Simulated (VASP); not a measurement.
# Sc (I4/mmm) in VASP: relaxation of cell and atoms with PBEsol

Aim: the relaxation of cell and atoms of Sc with PBEsol.

All numbers are computed with VASP 6.6.1; they aren't measurements. Logs are shortened: lines on timing, memory, paths and dates and some standing lists are left out, and cuts for length are marked.

## (1) The cell of the first run

Symmetry: I4/mmm, No. 139, tetragonal system. Conventional cell: a = 3.758 Å, b = 3.758 Å, c = 4.761 Å, α = 90.00°, β = 90.00°, γ = 90.00°. Within 4.7 Å of Sc (site symmetry 4/mmm) lie 12 Sc at 3.57 to 3.76 Å.

## (2) Relaxation of cell and atoms, PBEsol

File INCAR:

```
SYSTEM = Sc
ALGO = Fast
EDIFF = 1E-7
EDIFFG = -0.05
ENCUT = 600
GGA = PS
IBRION = 2
ISIF = 3
ISMEAR = 0
LASPH = .True.
LCHARG = .False.
LREAL = .False.
LWAVE = .False.
NELM = 80
NSW = 100
PREC = Accurate
SIGMA = 0.1
```

File KPOINTS:

```
k-points
0
Gamma
  8 8 8
  0 0 0
```

File POSCAR:

```
Sc
1.0
   -1.8790000000      1.8790000000      2.3805000000
    1.8790000000     -1.8790000000      2.3805000000
    1.8790000000      1.8790000000     -2.3805000000
Sc
1
Direct
    0.0000000000      0.0000000000      0.0000000000
```

Potentials or basis: VASP PAW PBE potentials, release 64 (Sc_sv).

Started as:

```
$ cat potpaw_PBE.64/Sc_sv/POTCAR > POTCAR
$ mpirun -np 1 vasp_std > vasp.out
```

OUTCAR:

```text
SYSTEM = Sc
   EDIFF = 1E-7
   EDIFFG = -0.05
   ENCUT = 600
   GGA = PS
   IBRION = 2
   ISIF = 3
   ISMEAR = 0
   LASPH = .True.
   LREAL = .False.
   NELM = 80
   NSW = 100
   PREC = Accurate

 ion  position               nearest neighbor table
   1  0.000  0.000  0.000-

  LATTYP: Found a body centered tetragonal cell.
 ALAT       =     3.7580000000
 C/A-ratio  =     1.2668972858

  Lattice vectors:

 A1 = (  -1.8790000000,   1.8790000000,   2.3805000000)
 A2 = (   1.8790000000,  -1.8790000000,   2.3805000000)
 A3 = (   1.8790000000,   1.8790000000,  -2.3805000000)

Analysis of symmetry for initial positions (statically):
=====================================================================
 Subroutine PRICEL returns:
 Original cell was already a primitive cell.

 Routine SETGRP: Setting up the symmetry group for a
 body centered tetragonal supercell.

 Subroutine GETGRP returns: Found 16 space group operations
 (whereof 16 operations were pure point group operations)
 out of a pool of 16 trial point group operations.

The static configuration has the point symmetry D_4h.

Analysis of symmetry for dynamics (positions and initial velocities):
=====================================================================
 Subroutine PRICEL returns:
 Original cell was already a primitive cell.

 Routine SETGRP: Setting up the symmetry group for a
 body centered tetragonal supercell.

 Subroutine GETGRP returns: Found 16 space group operations
 (whereof 16 operations were pure point group operations)
 out of a pool of 16 trial point group operations.

The dynamic configuration has the point symmetry D_4h.

 Subroutine INISYM returns: Found 16 space group operations
 (whereof 16 operations are pure point group operations),
 and found     1 'primitive' translations

----------------------------------------------------------------------------------------

                                     Primitive cell

  volume of cell :      33.6188

  direct lattice vectors                    reciprocal lattice vectors
    -1.879000000  1.879000000  2.380500000     0.000000000  0.266098989  0.210039908
     1.879000000 -1.879000000  2.380500000     0.266098989  0.000000000  0.210039908
     1.879000000  1.879000000 -2.380500000     0.266098989  0.266098989  0.000000000

  length of vectors
     3.567640992  3.567640992  3.567640992     0.339006541  0.339006541  0.376320799

  position of ions in fractional coordinates (direct lattice)
     0.000000000  0.000000000  0.000000000

  ion indices of the primitive-cell ions
   primitive index   ion index
                 1           1

----------------------------------------------------------------------------------------

 KPOINTS: k-points

Automatic generation of k-mesh.
 Grid dimensions read from file:
 generate k-points for:    8    8    8

 Generating k-lattice:

  Cartesian coordinates                     Fractional coordinates (reciprocal lattice)
     0.000000000  0.033262374  0.026254988     0.125000000  0.000000000  0.000000000
     0.033262374  0.000000000  0.026254988     0.000000000  0.125000000  0.000000000
     0.033262374  0.033262374  0.000000000     0.000000000  0.000000000  0.125000000

  Length of vectors
     0.042375818  0.042375818  0.047040100

  Shift w.r.t. Gamma in fractional coordinates (k-lattice)
     0.000000000  0.000000000  0.000000000

 Subroutine IBZKPT returns following result:
 ===========================================

 Found     59 irreducible k-points:

 Following reciprocal coordinates:
            Coordinates               Weight
  0.000000  0.000000  0.000000      1.000000
  0.125000  0.000000 -0.000000      8.000000
  0.250000  0.000000 -0.000000      8.000000
  0.375000  0.000000 -0.000000      8.000000
  0.500000  0.000000 -0.000000      4.000000
  0.125000  0.125000 -0.000000      8.000000
[... 16 lines left out ...]
  0.250000  0.125000  0.125000     16.000000
  0.375000  0.125000  0.125000      8.000000
 [... further k-points ...]
   k-points           NKPTS =     59   k-points in BZ     NKDIM =     59   number of bands    NBANDS=      9
   number of dos      NEDOS =    301   number of ions     NIONS =      1
   total plane-waves  NPLWV =  27000
   dimension x,y,z NGX =    30 NGY =   30 NGZ =   30
   dimension x,y,z NGXF=    60 NGYF=   60 NGZF=   60
   ions per type =               1
   NGX,Y,Z   is equivalent  to a cutoff of  13.98, 13.98, 13.98 a.u.
   NGXF,Y,Z  is equivalent  to a cutoff of  27.96, 27.96, 27.96 a.u.
 SYSTEM =  Sc
   PREC   = accura    normal or accurate (medium, high low for compatibility)
   ISTART =      0    job   : 0-new  1-cont  2-samecut
   ICHARG =      2    charge: 1-file 2-atom 10-const
   ISPIN  =      1    spin polarized calculation?
   LNONCOLLINEAR =      F non collinear calculations
   LSORBIT =      F    spin-orbit coupling
   LASPH  =      T    aspherical Exc in radial PAW
   ENCUT  =  600.0 eV  44.10 Ry    6.64 a.u.   7.13  7.13  7.13*2*pi/ulx,y,z
   NELM   =     80;   NELMIN=  2; NELMDL= -5     # of ELM steps
   EDIFF  = 0.1E-06   stopping-criterion for ELM
   LREAL  =      F    real-space projection
   EDIFFG = -.5E-01   stopping-criterion for IOM
   NSW    =    100    number of steps for IOM
   IBRION =      2    ionic relax: 0-MD 1-quasi-New 2-CG
   NFREE  =      1    steps in history (QN), initial steepest desc. (CG)
   ISIF   =      3    stress and relaxation
   ISYM   =      2    0-nonsym 1-usesym 2-fastsym
   POTIM  = 0.5000    time-step for ionic-motion
   TEBEG  =    0.0;   TEEND  =   0.0 temperature during run
   PSTRESS=    0.0 pullay stress
   NELECT =      11.0000    total number of electrons
   NUPDOWN=      -1.0000    fix difference up-down
   EMIN   =  10.00;   EMAX   =-10.00  energy-range for DOS
   EFERMI =   0.00;   METHOD = LEGACY
   ISMEAR =     0;   SIGMA  =   0.10  broadening in eV -4-tet -1-fermi 0-gaus
   EFERMI_NEDOS =   21; number of points for ismear=-14 and -15
   IALGO  =     68    algorithm
   IMIX   =      4    mixing-type and parameters
     AMIX     =   0.40;   BMIX     =  1.00
     AMIX_MAG =   1.60;   BMIX_MAG =  1.00
  volume/ion in A,a.u.               =      33.62       226.87
  Fermi-wavevector in a.u.,A,eV,Ry     =   1.128094  2.131788 17.314709  1.272595
  Thomas-Fermi vector in A             =   2.264782
   LORBIT       =      0    0 simple, 1 ext, 2 COOP (PROOUT), +10 PAW based schemes
   GGA     = PS    functional components
   LHFCALC =     F    Hartree Fock is set to
   AEXX    =    0.0000 exact exchange contribution
   IVDW    =     0    specifies the selected vdW correction
   LEPSILON=     F    determine dielectric tensor
   LRPA    =     F    only Hartree local field effects (RPA)
 conjugate gradient relaxation of ions
 non-spin polarized calculation
 RMM-DIIS sequential band-by-band and
 Gauss-broadening in eV      SIGMA  =   0.10
  energy-cutoff  :      600.00
  volume of cell :       33.62
 maximum number of plane-waves:      1139
 NGX is ok and might be reduce to    30
   NGX = 15   NGY = 15   NGZ = 15

--------------------------------------- Ionic step        1  -------------------------------------------

 number of electron      11.0000001 magnetization

 Free energy of the ion-electron system (eV)
  ---------------------------------------------------
  ext. energy  EPLUGINS =         0.00000000
  ---------------------------------------------------
  free energy    TOTEN  =        -6.12018677 eV

  energy without entropy =       -6.10401700  energy(sigma->0) =       -6.11210188

 E-fermi :   2.0218     XC(G=0):  -8.8008

 val. band max:        2.0083777734   @ k =   0.3750   0.1250  -0.0000
 cond. band min:       2.0251863512   @ k =   0.2500   0.2500   0.2500
 fundamental gap:      0.0168085778
 Fermi energy:         2.0217889862

 k-point     1 :       0.0000    0.0000    0.0000
  band No.  band energies     occupation
      1     -48.0634      2.00000
      2     -26.6632      2.00000
      3     -26.6601      2.00000
      4     -26.6601      2.00000
      5      -2.4979      2.00000
      6       3.0191      0.00000
      7       3.0191      0.00000
      8       3.4625      0.00000
      9       3.7482      0.00000
[... 265 lines left out ...]
 k-point    24 :       0.3750    0.1250    0.1250
  band No.  band energies     occupation
      1     -48.0471      2.00000
      2     -26.7726      2.00000
      3     -26.7117      2.00000
      4     -26.6852      2.00000
      5       1.1897      2.00000
      6       1.7767      1.99947
      7       2.4478      0.00000
      8       3.6688      0.00000
      9       4.4757      0.00000

 [... further k-points ...]
[... 5 lines left out ...]
  --------------------------------------------------------------------------------------
  -------------------------------------------------------------------------------------
  Total       -2.3444859     -2.3444859     -1.9986008      0.0000000      0.0000000      0.0000000
  in kB     -111.7317152   -111.7317152    -95.2477911      0.0000000      0.0000000      0.0000000
  external PRESSURE =    -106.2370738 kB  Pullay stress =       0.0000000 kB
[... 195 lines left out ...]
  energy  without entropy=       -6.5417924890  energy(sigma->0) =       -6.54671973

--------------------------------------- Ionic step        7  -------------------------------------------

 number of electron      10.9999999 magnetization

 Free energy of the ion-electron system (eV)
  ---------------------------------------------------
  ext. energy  EPLUGINS =         0.00000000
  ---------------------------------------------------
  free energy    TOTEN  =        -6.56305922 eV

  energy without entropy =       -6.55143285  energy(sigma->0) =       -6.55724604

 E-fermi :   3.9411     XC(G=0): -10.1829

 val. band max:        3.9406411913   @ k =  -0.3750  -0.3750   0.1250
 cond. band min:       3.9444610268   @ k =   0.2500   0.2500   0.1250
 fundamental gap:      0.0038198355
 Fermi energy:         3.9411456471

 k-point     1 :       0.0000    0.0000    0.0000
  band No.  band energies     occupation
      1     -45.1616      2.00000
      2     -23.6359      2.00000
      3     -23.6358      2.00000
      4     -23.6358      2.00000
      5      -1.3687      2.00000
      6       5.5589      0.00000
      7       5.5746      0.00000
      8       5.5746      0.00000
      9       7.0544      0.00000
[... 265 lines left out ...]
 k-point    24 :       0.3750    0.1250    0.1250
  band No.  band energies     occupation
      1     -45.0747      2.00000
      2     -24.0424      2.00000
      3     -23.8207      2.00000
      4     -23.7365      2.00000
      5       2.9935      2.00000
      6       3.6309      1.99999
      7       4.7812      0.00000
      8       6.1417      0.00000
      9       7.8606      0.00000

 [... further k-points ...]
[... 5 lines left out ...]
  --------------------------------------------------------------------------------------
  -------------------------------------------------------------------------------------
  Total        0.0231363      0.0231363      0.0092726      0.0000000      0.0000000      0.0000000
  in kB        1.5777247      1.5777247      0.6323224      0.0000000      0.0000000      0.0000000
  external PRESSURE =       1.2625906 kB  Pullay stress =       0.0000000 kB
[... 16 lines left out ...]
  FREE ENERGIE OF THE ION-ELECTRON SYSTEM (eV)
  ---------------------------------------------------
  free  energy   TOTEN  =        -6.5630592226 eV

  energy  without entropy=       -6.5514328505  energy(sigma->0) =       -6.55724604

 reached required accuracy - stopping structural energy minimisation
```

It took 2.9 min on 1 thread of Intel Xeon Platinum 8375C at 2.90GHz (Ice Lake), shared host; peak memory 0.19 GiB.

What came out:

```yaml
Free_energy: -6.5631 eV
Relaxed_volume: 23.49 Å³/atom
Relaxed_cell: a = 3.216 Å, b = 3.216 Å, c = 3.216 Å, α = 120.08°, β = 120.08°, γ = 89.87°
Space_group_after_relaxing_to_0.05_Å: Fm-3m (No. 225)
Energy_gained_by_relaxing: 442.9 meV/atom
Ionic_steps: 7
Pressure_after_relaxing: 0.1 GPa
```

Stress tensor (GPa, compression positive):
```
0.16 0.00 0.00
0.00 0.16 0.00
0.00 0.00 0.06
```

The path:
```csv
step,energy change (eV),largest force (eV/Å),pressure (GPa),volume (Å³)
1,0.0000,0.0000,-10.62,33.62
2,-0.4290,0.0000,-0.69,23.89
3,-0.4300,0.0000,-0.01,23.57
4,-0.4340,0.0000,-0.03,23.57
5,-0.4421,0.0000,0.05,23.53
6,-0.4315,0.0000,0.53,23.32
7,-0.4429,0.0000,0.13,23.49
```

Final structure:
```
Sc
1.0
    -1.60619    1.60619    2.27677
     1.60619   -1.60619    2.27677
     1.60619    1.60619   -2.27677
Sc
1
Direct
  0.00000 0.00000 0.00000
```

Caveat: the volume moved by over 15 % at a fixed basis, so the end points are rough; the PAW data sets were made with another functional, which shifts forces and pressure a little; the volume moved by -30 % from the deposited cell, more than functionals usually miss.
